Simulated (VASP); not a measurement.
# B2W (P6_3/mmc) in VASP: single point with r2SCAN

Aim: the single point of B2W with r2SCAN.

Everything below comes from runs of VASP 6.6.1. Logs are shortened: lines on timing, memory, paths and dates and some standing lists are left out, and cuts for length are marked.

**1. The cell of the first run**

It takes space group P6_3/mmc (No. 194, hexagonal). Conventional cell: a = 3.012 Å, b = 3.012 Å, c = 13.955 Å, α = 90.00°, β = 90.00°, γ = 120.00°. B (site symmetry 3m) has 3 B at 1.86 Å and 4 W at 2.22 to 2.34 Å within 2.5 Å. B (site symmetry -6m2) has 3 B at 1.74 Å and 6 W at 2.36 Å within 2.4 Å. Within 2.4 Å of B (site symmetry -6m2) lie 3 B at 1.74 Å and 6 W at 2.36 Å. W (site symmetry 3m) has 10 B at 2.22 to 2.36 Å and 7 W at 3.01 to 3.19 Å within 3.2 Å.

**2. Single point, r2SCAN**

The input, POSCAR:

```
B2W
1.0
    3.0116581474     -0.0000000029      0.0000000000
   -1.5058290712      2.6081724646      0.0000000000
    0.0000000000      0.0000000000     13.9551305634
B W
8 4
Direct
    0.3333333333      0.6666666667      0.9768015277
    0.6666666667      0.3333333333      0.4768015277
    0.3333333333      0.6666666667      0.5231984723
    0.6666666667      0.3333333333      0.0231984723
    0.3333333333      0.6666666667      0.7500000000
    0.6666666667      0.3333333333      0.2500000000
    0.0000000000      0.0000000000      0.2500000000
    0.0000000000      0.0000000000      0.7500000000
    0.3333333333      0.6666666667      0.1356674570
    0.6666666667      0.3333333333      0.6356674570
    0.3333333333      0.6666666667      0.3643325430
    0.6666666667      0.3333333333      0.8643325430
```

The input, INCAR.step1:

```
ALGO = Normal
EDIFF = 1E-4
ENCUT = 520
GGA = PE
ISMEAR = -1
LASPH = True
LCHARG = False
LREAL = False
LWAVE = True
NBANDS = 52
NELM = 80
PREC = Accurate
SIGMA = 0.1
```

The input, INCAR.step2:

```
ALGO = Normal
EDIFF = 1E-6
ENCUT = 520
ISIF = 2
ISMEAR = -1
ISTART = 1
LASPH = True
LCHARG = True
LELF = True
LMIXTAU = True
LREAL = False
LVHAR = True
LWAVE = False
METAGGA = R2SCAN
NBANDS = 52
NELM = 80
PREC = Accurate
SIGMA = 0.1
```

The input, KPOINTS:

```
k-points
0
Gamma
  11 11 2
```

Potentials or basis: VASP PAW PBE potentials, release 64 (B, W_sv).

Run with:

```console
$ cat potpaw_PBE.64/B/POTCAR potpaw_PBE.64/W_sv/POTCAR > POTCAR
$ cp INCAR.step1 INCAR
$ mpirun -np 1 vasp_std > vasp.out
$ cp INCAR.step2 INCAR
$ mpirun -np 1 vasp_std > vasp.out
```

OUTCAR:

```text
EDIFF = 1E-6
   ENCUT = 520
   ISIF = 2
   ISMEAR = -1
   ISTART = 1
   LASPH = True
   LREAL = False
   METAGGA = R2SCAN
   NELM = 80
   PREC = Accurate

 ion  position               nearest neighbor table
   1  0.333  0.667  0.977-   4 1.86   4 1.86   4 1.86   9 2.22  12 2.34  12 2.34  12 2.34
   2  0.667  0.333  0.477-   3 1.86   3 1.86   3 1.86  10 2.22  11 2.34  11 2.34  11 2.34
   3  0.333  0.667  0.523-   2 1.86   2 1.86   2 1.86  11 2.22  10 2.34  10 2.34  10 2.34
   4  0.667  0.333  0.023-   1 1.86   1 1.86   1 1.86  12 2.22   9 2.34   9 2.34   9 2.34
   5  0.333  0.667  0.750-   8 1.74   8 1.74   8 1.74  10 2.36  12 2.36  10 2.36  12 2.36  12 2.36
                            10 2.36
   6  0.667  0.333  0.250-   7 1.74   7 1.74   7 1.74  11 2.36   9 2.36  11 2.36   9 2.36  11 2.36
                             9 2.36
   7  0.000  0.000  0.250-   6 1.74   6 1.74   6 1.74  11 2.36   9 2.36   9 2.36  11 2.36   9 2.36
                            11 2.36
   8  0.000  0.000  0.750-   5 1.74   5 1.74   5 1.74  12 2.36  10 2.36  12 2.36  10 2.36  12 2.36
                            10 2.36
   9  0.333  0.667  0.136-   1 2.22   4 2.34   4 2.34   4 2.34   6 2.36   6 2.36   7 2.36   7 2.36
                             7 2.36   6 2.36  11 3.19
  10  0.667  0.333  0.636-   2 2.22   3 2.34   3 2.34   3 2.34   5 2.36   5 2.36   8 2.36   8 2.36
                             8 2.36   5 2.36  12 3.19
  11  0.333  0.667  0.364-   3 2.22   2 2.34   2 2.34   2 2.34   6 2.36   6 2.36   7 2.36   7 2.36
                             7 2.36   6 2.36   9 3.19
  12  0.667  0.333  0.864-   4 2.22   1 2.34   1 2.34   1 2.34   5 2.36   5 2.36   8 2.36   8 2.36
                             8 2.36   5 2.36  10 3.19

  LATTYP: Found a hexagonal cell.
 ALAT       =     3.0116581474
 C/A-ratio  =     4.6337033888

  Lattice vectors:

 A1 = (   3.0116581474,  -0.0000000029,   0.0000000000)
 A2 = (  -1.5058290712,   2.6081724646,   0.0000000000)
 A3 = (   0.0000000000,   0.0000000000,  13.9551305634)

Analysis of symmetry for initial positions (statically):
=====================================================================
 Subroutine PRICEL returns:
 Original cell was already a primitive cell.

 Routine SETGRP: Setting up the symmetry group for a
 hexagonal supercell.

 Subroutine GETGRP returns: Found 24 space group operations
 (whereof 12 operations were pure point group operations)
 out of a pool of 24 trial point group operations.

The static configuration has the point symmetry D_3d.
 The point group associated with its full space group is D_6h.

Analysis of symmetry for dynamics (positions and initial velocities):
=====================================================================
 Subroutine PRICEL returns:
 Original cell was already a primitive cell.

 Routine SETGRP: Setting up the symmetry group for a
 hexagonal supercell.

 Subroutine GETGRP returns: Found 24 space group operations
 (whereof 12 operations were pure point group operations)
 out of a pool of 24 trial point group operations.

The dynamic configuration has the point symmetry D_3d.
 The point group associated with its full space group is D_6h.

 Subroutine INISYM returns: Found 24 space group operations
 (whereof 12 operations are pure point group operations),
 and found     1 'primitive' translations

----------------------------------------------------------------------------------------

                                     Primitive cell

  volume of cell :     109.6165

  direct lattice vectors                    reciprocal lattice vectors
     3.011658147 -0.000000003  0.000000000     0.332042998  0.191705114  0.000000000
    -1.505829071  2.608172465  0.000000000     0.000000000  0.383410228  0.000000000
     0.000000000  0.000000000 13.955130563     0.000000000  0.000000000  0.071658233

  length of vectors
     3.011658147  3.011658147 13.955130563     0.383410228  0.383410228  0.071658233

  position of ions in fractional coordinates (direct lattice)
     0.333333333  0.666666667  0.976801528
     0.666666667  0.333333333  0.476801528
     0.333333333  0.666666667  0.523198472
     0.666666667  0.333333333  0.023198472
     0.333333333  0.666666667  0.750000000
[... 28 lines left out ...]
 Grid dimensions read from file:
 generate k-points for:   11   11    2

 Generating k-lattice:

  Cartesian coordinates                     Fractional coordinates (reciprocal lattice)
     0.030185727  0.017427738  0.000000000     0.090909091 -0.000000000  0.000000000
     0.000000000  0.034855475  0.000000000     0.000000000  0.090909091  0.000000000
     0.000000000  0.000000000  0.035829117     0.000000000  0.000000000  0.500000000

  Length of vectors
     0.034855475  0.034855475  0.035829117

  Shift w.r.t. Gamma in fractional coordinates (k-lattice)
     0.000000000  0.000000000  0.000000000

 Subroutine IBZKPT returns following result:
 ===========================================

 Found     32 irreducible k-points:

 Following reciprocal coordinates:
            Coordinates               Weight
  0.000000  0.000000  0.000000      1.000000
  0.090909  0.000000  0.000000      6.000000
  0.181818  0.000000  0.000000      6.000000
  0.272727  0.000000  0.000000      6.000000
  0.363636  0.000000  0.000000      6.000000
  0.454545 -0.000000  0.000000      6.000000
[... 16 lines left out ...]
  0.090909  0.090909  0.500000      6.000000
  0.181818  0.090909  0.500000     12.000000
 [... further k-points ...]
   k-points           NKPTS =     32   k-points in BZ     NKDIM =     32   number of bands    NBANDS=     52
   number of dos      NEDOS =    301   number of ions     NIONS =     12
   total plane-waves  NPLWV =  62208
   dimension x,y,z NGX =    24 NGY =   24 NGZ =  108
   dimension x,y,z NGXF=    48 NGYF=   48 NGZF=  216
   ions per type =               8   4
   NGX,Y,Z   is equivalent  to a cutoff of  13.25, 13.25, 12.87 a.u.
   NGXF,Y,Z  is equivalent  to a cutoff of  26.50, 26.50, 25.73 a.u.
 SYSTEM =  unknown system
   PREC   = accura    normal or accurate (medium, high low for compatibility)
   ISTART =      1    job   : 0-new  1-cont  2-samecut
   ICHARG =      0    charge: 1-file 2-atom 10-const
   ISPIN  =      1    spin polarized calculation?
   LNONCOLLINEAR =      F non collinear calculations
   LSORBIT =      F    spin-orbit coupling
   LASPH  =      T    aspherical Exc in radial PAW
   ENCUT  =  520.0 eV  38.22 Ry    6.18 a.u.   5.60  5.60 25.95*2*pi/ulx,y,z
   NELM   =     80;   NELMIN=  2; NELMDL=  0     # of ELM steps
   EDIFF  = 0.1E-05   stopping-criterion for ELM
   LREAL  =      F    real-space projection
   EDIFFG = 0.1E-04   stopping-criterion for IOM
   NSW    =      0    number of steps for IOM
   IBRION =     -1    ionic relax: 0-MD 1-quasi-New 2-CG
   NFREE  =      0    steps in history (QN), initial steepest desc. (CG)
   ISIF   =      2    stress and relaxation
   ISYM   =      2    0-nonsym 1-usesym 2-fastsym
   POTIM  = 0.5000    time-step for ionic-motion
   TEBEG  =    0.0;   TEEND  =   0.0 temperature during run
   PSTRESS=    0.0 pullay stress
   NELECT =      80.0000    total number of electrons
   NUPDOWN=      -1.0000    fix difference up-down
   EMIN   =  10.00;   EMAX   =-10.00  energy-range for DOS
   EFERMI =   0.00;   METHOD = LEGACY
   ISMEAR =    -1;   SIGMA  =   0.10  broadening in eV -4-tet -1-fermi 0-gaus
   EFERMI_NEDOS =   21; number of points for ismear=-14 and -15
   IALGO  =     38    algorithm
   IMIX   =      4    mixing-type and parameters
     AMIX     =   0.40;   BMIX     =  1.00
     AMIX_MAG =   1.60;   BMIX_MAG =  1.00
  volume/ion in A,a.u.               =       9.13        61.64
  Fermi-wavevector in a.u.,A,eV,Ry     =   1.473939  2.785341 29.558608  2.172496
  Thomas-Fermi vector in A             =   2.588771
   LORBIT       =      0    0 simple, 1 ext, 2 COOP (PROOUT), +10 PAW based schemes
   METAGGA = R2SCAN    functional components
   LHFCALC =     F    Hartree Fock is set to
   AEXX    =    0.0000 exact exchange contribution
   IVDW    =     0    specifies the selected vdW correction
   LEPSILON=     F    determine dielectric tensor
   LRPA    =     F    only Hartree local field effects (RPA)
 non-spin polarized calculation
  energy-cutoff  :      520.00
  volume of cell :      109.62
 maximum number of plane-waves:      2991
 NGX is ok and might be reduce to    24
   NGX = 11   NGY = 11   NGZ = 51

 number of electron      79.9999989 magnetization

 Free energy of the ion-electron system (eV)
  ---------------------------------------------------
  ext. energy  EPLUGINS =         0.00000000
  ---------------------------------------------------
  free energy    TOTEN  =      -268.08929308 eV

  energy without entropy =     -267.99073138  energy(sigma->0) =     -268.04001223

 E-fermi :  10.9608     XC(G=0): -14.4419

 val. band max:       10.9313319826   @ k =   0.2727   0.0000   0.0000
 cond. band min:      10.9982713679   @ k =   0.3636   0.0909   0.5000
 fundamental gap:      0.0669393852
 Fermi energy:        10.9608403594

 k-point     1 :       0.0000    0.0000    0.0000
  band No.  band energies     occupation
      1     -65.6077      2.00000
      2     -65.6075      2.00000
      3     -65.6023      2.00000
      4     -65.6022      2.00000
      5     -29.5068      2.00000
      6     -29.4882      2.00000
[... 1309 lines left out ...]
     51      15.3635      0.00000
     52      15.3635      0.00000

 [... further k-points ...]

------------------------ aborting loop because EDIFF is reached ----------------------------------------

  FORCE on cell =-STRESS in cart. coord.  units (eV):
  Direction    XX          YY          ZZ          XY          YZ          ZX
  --------------------------------------------------------------------------------------
  -------------------------------------------------------------------------------------
  Total        0.5970203      0.5970203      0.5286193     -0.0000000      0.0000000      0.0000000
  in kB        8.7261727      8.7261727      7.7264088     -0.0000000      0.0000000      0.0000000
  external PRESSURE =       8.3929181 kB  Pullay stress =       0.0000000 kB

 VOLUME and BASIS-vectors are now :
 -----------------------------------------------------------------------------
  energy-cutoff  :      520.00
  volume of cell :      109.62
      direct lattice vectors                 reciprocal lattice vectors
     3.011658147 -0.000000003  0.000000000     0.332042998  0.191705114  0.000000000
    -1.505829071  2.608172465  0.000000000     0.000000000  0.383410228  0.000000000
     0.000000000  0.000000000 13.955130563     0.000000000  0.000000000  0.071658233

 POSITION                                       TOTAL-FORCE (eV/Angst)
 -----------------------------------------------------------------------------------
      0.00000      1.73878     13.63139        -0.000000      0.000000     -0.004683
      1.50583      0.86939      6.65383         0.000000     -0.000000     -0.004683
      0.00000      1.73878      7.30130        -0.000000      0.000000      0.004683
      1.50583      0.86939      0.32374         0.000000     -0.000000      0.004683
      0.00000      1.73878     10.46635        -0.000000      0.000000     -0.000000
      1.50583      0.86939      3.48878         0.000000     -0.000000     -0.000000
      0.00000      0.00000      3.48878         0.000000     -0.000000     -0.000000
      0.00000      0.00000     10.46635        -0.000000     -0.000000     -0.000000
      0.00000      1.73878      1.89326        -0.000000     -0.000000     -0.033408
      1.50583      0.86939      8.87082        -0.000000     -0.000000     -0.033408
      0.00000      1.73878      5.08431         0.000000      0.000000      0.033408
      1.50583      0.86939     12.06187         0.000000      0.000000      0.033408
 -----------------------------------------------------------------------------------
    total drift:                               -0.000000      0.000000     -0.000000

  FREE ENERGIE OF THE ION-ELECTRON SYSTEM (eV)
  ---------------------------------------------------
  free  energy   TOTEN  =      -268.0892930847 eV

  energy  without entropy=     -267.9907313783  energy(sigma->0) =     -268.04001223
```

Wall time 15 min (1 thread of Intel Xeon 8481C, shared host); peak memory 0.33 GiB.

Results:

| Quantity | Value |
| --- | --- |
| Free energy | -268.0893 eV |
| Pressure | 0.8 GPa |
| Largest force | 0.033 eV/Å |
| Band gap on the k mesh | zero (bands 40 and 41 overlap by 2.42 eV) |

Forces in eV/Å, atoms in the order of the input:
```
B    0.000  0.000 -0.005
B    0.000  0.000 -0.005
B    0.000  0.000  0.005
B    0.000  0.000  0.005
B    0.000  0.000  0.000
B    0.000  0.000  0.000
B    0.000  0.000  0.000
B    0.000  0.000  0.000
W    0.000  0.000 -0.033
W    0.000  0.000 -0.033
W    0.000  0.000  0.033
W    0.000  0.000  0.033
```

Stress tensor (GPa, compression positive):
```
0.87 0.00 0.00
0.00 0.87 0.00
0.00 0.00 0.77
```

Levels at points of the mesh, in eV from the Fermi level:
| k point | band 38 | band 39 | band 40 | band 41 | band 42 | band 43 |
| --- | --- | --- | --- | --- | --- | --- |
| (0.00, 0.00, 0.00) | -1.60 | -1.60 | -1.38 | -0.68 | -0.68 | 0.50 |
| (0.00, 0.00, 0.50) | -1.75 | -1.57 | -1.57 | -0.33 | -0.33 | -0.33 |

Caveat: the PAW data sets were made with another functional, which shifts forces and pressure a little; spin-orbit coupling is left out, which moves the levels of the heavy elements.

The gap in the log of VASP goes by the Fermi energy; the results here count the filled bands.